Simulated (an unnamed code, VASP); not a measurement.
# Lu (hcp) in two plane-wave programs

Wanted: the spread between two codes on one cell, functional and k mesh. The cell is taken from a series of runs on this material, whose earlier steps may have relaxed, scaled, displaced or heated it; both programs get it as it stands.

Main program and level: unnamed code; plane waves, with VASP 6.6.1 beside it; r2SCANh with an exact-exchange share of 0.1.

## (1) Starting point

Symmetry: P6_3/mmc, No. 194, hexagonal system. The conventional cell has a = 3.506 Å, b = 3.506 Å, c = 5.451 Å, α = 90.00°, β = 90.00°, γ = 120.00°. Nearest to Lu lie 12 Lu at 3.39 to 3.51 Å.

As a file:

```xyz
2
Lattice="3.5063 0.0000 0.0000 -1.7532 3.0366 0.0000 0.0000 0.0000 5.4506" Properties=species:S:1:pos:R:3 pbc="T T T"
Lu    0.0000    2.0244    1.3626
Lu    1.7532    1.0122    4.0879
```

## (2) VASP: single point, r2SCANh with an exact-exchange share of 0.1

A single point takes one fixed geometry, so differences don't come from the geometry; what else differs is listed under the comparison.

Lines of VASP's logs that name or quote its potential files are left out.

The run reads the wave functions of an earlier VASP run, which isn't shown here.

The input, INCAR:

```
SYSTEM = Lu
PREC = Accurate
ENCUT = 400
EDIFF = 1E-06
NELM = 100
ISMEAR = -1
SIGMA = 0.05
LREAL = .FALSE.
ALGO = Normal
LHFCALC = .TRUE.
AEXX = 0.1
METAGGA = R2SCAN
LASPH = .TRUE.
NBANDS = 15
PRECFOCK = Fast
LORBIT = 11
LWAVE = .FALSE.
LCHARG = .FALSE.
KPAR = 16
ISIF = 2
```

The input, POSCAR:

```
Lu
1.0
    3.5063224642      0.0000000000      0.0000000000
   -1.7531612321      3.0365643279      0.0000000000
    0.0000000000      0.0000000000      5.4505837482
Lu
2
Direct
    0.3333333333      0.6666666667      0.2500000000
    0.6666666667      0.3333333333      0.7500000000
```

The input, KPOINTS:

```
Automatic mesh
0
Gamma
7 7 4
0 0 0
```

The projector-augmented-wave data sets are Lu_3 (PBE family, release 64).

Launch:

```sh
$ mpirun -np 16 vasp_std
```

Numbers of over 12 decimals in the logs are rounded to 6 here.

The program printed:

```text
[banner, memory and clock lines left out]
running   16 mpi-ranks, on    1 nodes
 distrk:  each k-point on    1 cores,   16 groups
 distr:  one band on    1 cores,    1 groups

 POSCAR found type information on POSCAR Lu
 POSCAR found :  1 types and       2 ions
|                                                                             |
|           W    W    AA    RRRRR   N    N  II  N    N   GGGG   !!!           |
|           W    W   A  A   R    R  NN   N  II  NN   N  G    G  !!!           |
|           W    W  A    A  R    R  N N  N  II  N N  N  G       !!!           |
|           W WW W  AAAAAA  RRRRR   N  N N  II  N  N N  G  GGG   !            |
|           WW  WW  A    A  R   R   N   NN  II  N   NN  G    G                |
|           W    W  A    A  R    R  N    N  II  N    N   GGGG   !!!           |
|                                                                             |
|     For optimal performance we recommend to set                             |
|       NCORE = 2 up to number-of-cores-per-socket                            |
|     NCORE specifies how many cores store one orbital (NPAR=cpu/NCORE).      |
|     This setting can greatly improve the performance of VASP for DFT.       |
|     The default, NCORE=1 might be grossly inefficient on modern             |
|     multi-core architectures or massively parallel machines. Do your        |
|     Unfortunately you need to use the default for GW and RPA                |
|     calculations (for HF NCORE is supported but not extensively tested      |
|     yet).                                                                   |
|                                                                             |

|                                                                             |
|               ----> ADVICE to this user running VASP <----                  |
|                                                                             |
|     You enforced a specific xc type in the INCAR file but a different       |
|     [... a line on the potential file left out ...]
|     I HOPE YOU KNOW WHAT YOU ARE DOING!                                     |
|                                                                             |

 LDA part: xc-table for (None), standard interpolation
 found WAVECAR, reading the header
 POSCAR, INCAR and KPOINTS ok, starting setup
 FFT: planning ... GRIDC
 FFT: planning ... GRID_SOFT
 FFT: planning ... GRID
 reading WAVECAR
 the WAVECAR file was read successfully
 initial charge from wavefunction
 entering main loop
       N       E                     dE             d eps       ncg     rms          rms(c)
DAV:   1    -0.704440293200E+02   -0.70444E+02   -0.69954E-01  1206   0.109E+01    0.305E+00
DAV:   2    -0.704555753708E+02   -0.11546E-01   -0.30493E-02  1280   0.225E+00    0.237E+00
DAV:   3    -0.711171800293E+02   -0.66160E+00   -0.12543E-03  1337   0.434E-01    0.189E+00
DAV:   4    -0.704536695345E+02    0.66351E+00   -0.50214E+00  1226   0.119E+00    0.771E-01
DAV:   5    -0.704553460016E+02   -0.16765E-02   -0.20340E-04  1233   0.148E-01    0.475E-01
DAV:   6    -0.704552898652E+02    0.56136E-04   -0.21833E-05  1243   0.577E-02    0.281E-01
DAV:   7    -0.704552431992E+02    0.46666E-04   -0.54675E-06  1164   0.264E-02    0.166E-01
DAV:   8    -0.704552102744E+02    0.32925E-04   -0.10861E-06   808   0.163E-02    0.989E-02
DAV:   9    -0.704551888032E+02    0.21471E-04   -0.81888E-07   749   0.293E-02    0.588E-02
DAV:  10    -0.704551757120E+02    0.13091E-04   -0.92675E-07   691   0.280E-02    0.347E-02
DAV:  11    -0.704551678138E+02    0.78982E-05   -0.25331E-06   798   0.338E-02    0.201E-02
DAV:  12    -0.704551632581E+02    0.45558E-05   -0.39700E-07   612   0.164E-02    0.119E-02
DAV:  13    -0.704551604438E+02    0.28143E-05   -0.34732E-07   591   0.199E-02    0.711E-03
DAV:  14    -0.704551588524E+02    0.15914E-05   -0.31416E-07   570   0.168E-02    0.418E-03
DAV:  15    -0.704551578383E+02    0.10141E-05   -0.27536E-07   549   0.184E-02    0.249E-03
DAV:  16    -0.704551573229E+02    0.51541E-06   -0.23552E-07   549   0.153E-02
   1 F= -.70455157E+02 E0= -.70449700E+02  d E =-.109154E-01
```

OUTCAR, selected parts (step 2):

```text
ion  position               nearest neighbor table
   1  0.333  0.667  0.250-   2 3.39   2 3.39   2 3.39   2 3.39   2 3.39   2 3.39
   2  0.667  0.333  0.750-   1 3.39   1 3.39   1 3.39   1 3.39   1 3.39   1 3.39

  LATTYP: Found a hexagonal cell.
 ALAT       =     3.5063224642
 C/A-ratio  =     1.5545015622

 Subroutine GETGRP returns: Found 24 space group operations
 (whereof 12 operations were pure point group operations)

The static configuration has the point symmetry D_3d.
 The point group associated with its full space group is D_6h.

 Found     24 irreducible k-points:

   k-points           NKPTS =     24   k-points in BZ     NKDIM =    196   number of bands    NBANDS=     15

   dimension x,y,z NGX =    24 NGY =   24 NGZ =   36
   dimension x,y,z NGXF=    48 NGYF=   48 NGZF=   72

   ENCUT  =  400.0 eV  29.40 Ry    5.42 a.u.   5.72  5.72  8.89*2*pi/ulx,y,z

   NELECT =      18.0000    total number of electrons

 k-points in reciprocal lattice and weights: Automatic mesh
   0.00000000  0.00000000  0.00000000       0.005
   0.14285714  0.00000000  0.00000000       0.031
   0.28571429  0.00000000  0.00000000       0.031
   0.42857143  0.00000000  0.00000000       0.031
   0.14285714  0.14285714  0.00000000       0.031
   0.28571429  0.14285714  0.00000000       0.061
   0.42857143  0.14285714  0.00000000       0.031
   0.28571429  0.28571429  0.00000000       0.031
   0.00000000  0.00000000  0.25000000       0.010
[...]
0.42857143  0.14285714  0.50000000       0.031
   0.28571429  0.28571429  0.50000000       0.031

  exchange ACFDT corr.  =         0.00000000  see jH, gK, PRB 81, 115126

 average (electrostatic) potential at core
       1 -34.9245       2 -34.9245

 E-fermi :   2.7420

 k-point     1 :       0.0000    0.0000    0.0000
  band No.  band energies     occupation
    ...
      4     -25.6917      2.00000
      5     -25.6917      2.00000
      6     -25.6501      2.00000
      7      -4.0785      2.00000
      8       0.0924      2.00000
      9       3.4121      0.00000
     10       5.5653      0.00000
     11       5.5653      0.00000
     12       6.1133      0.00000
     13       6.3979      0.00000
    ...

 k-point     2 :       0.1429    0.0000    0.0000
  band No.  band energies     occupation
    ...
      4     -25.7613      2.00000
      5     -25.7000      2.00000
      6     -25.6674      2.00000
      7      -3.5592      2.00000
      8       0.5897      2.00000
      9       3.0658      0.00308
     10       4.5423      0.00000
     11       5.7481      0.00000
     12       6.0414      0.00000
     13       6.2933      0.00000
    ...

 k-point     3 :       0.2857    0.0000    0.0000
  band No.  band energies     occupation
    ...
      5     -25.7212      2.00000
      6     -25.7183      2.00000
      7      -2.1628      2.00000
      8       1.5635      2.00000
      9       2.2447      1.99990
     10       3.2225      0.00013
     11       4.9935      0.00000
     12       5.3762      0.00000
     13       5.7235      0.00000
     14       7.4071      0.00000
    ...

  Total        0.1574140      0.1574140      0.1257151      0.0000000     -0.0000000     -0.0000000
  in kB        4.3458696      4.3458696      3.4707280      0.0000000     -0.0000000     -0.0000000
  external PRESSURE =       4.0541557 kB  Pullay stress =       0.0000000 kB

  energy-cutoff  :      400.00
  volume of cell :       58.03
      direct lattice vectors                 reciprocal lattice vectors
     3.506322464  0.000000000  0.000000000     0.285199097  0.164659775  0.000000000
    -1.753161232  3.036564328  0.000000000     0.000000000  0.329319551  0.000000000
     0.000000000  0.000000000  5.450583748     0.000000000  0.000000000  0.183466587

 POSITION                                       TOTAL-FORCE (eV/Angst)
 -----------------------------------------------------------------------------------
     -0.00000      2.02438      1.36265         0.000000      0.000000      0.000000
      1.75316      1.01219      4.08794        -0.000000     -0.000000     -0.000000
 -----------------------------------------------------------------------------------
    total drift:                                0.000001      0.000000     -0.000000

  FREE ENERGIE OF THE ION-ELECTRON SYSTEM (eV)
  ---------------------------------------------------
  free  energy   TOTEN  =       -70.4551573229 eV

  energy  without entropy=      -70.4442419272  energy(sigma->0) =      -70.44969963

 total charge
# of ion       s       p       d       tot
------------------------------------------
    1        0.493   6.476   0.903   7.871
    2        0.493   6.476   0.903   7.871
--------------------------------------------------
tot          0.985  12.951   1.805  15.742

[... 3 further parts left out ...]
```

The data set Lu_3 holds the 4f electrons frozen in the core, so no f bands or f moments appear. The k-mesh is coarse for a metal. The PAW data sets were made with PBE, which is usual practice but a small mismatch for other functionals.

[end of part 1 of 2]

[Lines on the potential files, build, host, timing and source positions are cut from VASP's logs without a mark.]

[Logs are printed without paths, hosts, clocks, repeated set-up lines and the standing remarks that a program may print on its own settings, such as how far it seeks lower states.]

[Hosts, paths, dates, database ids (printed as entryN), source tags and the programs' standing remarks are cut or masked in the printed files.]

[VASP runs that did not converge can be left out without a line of their own.]
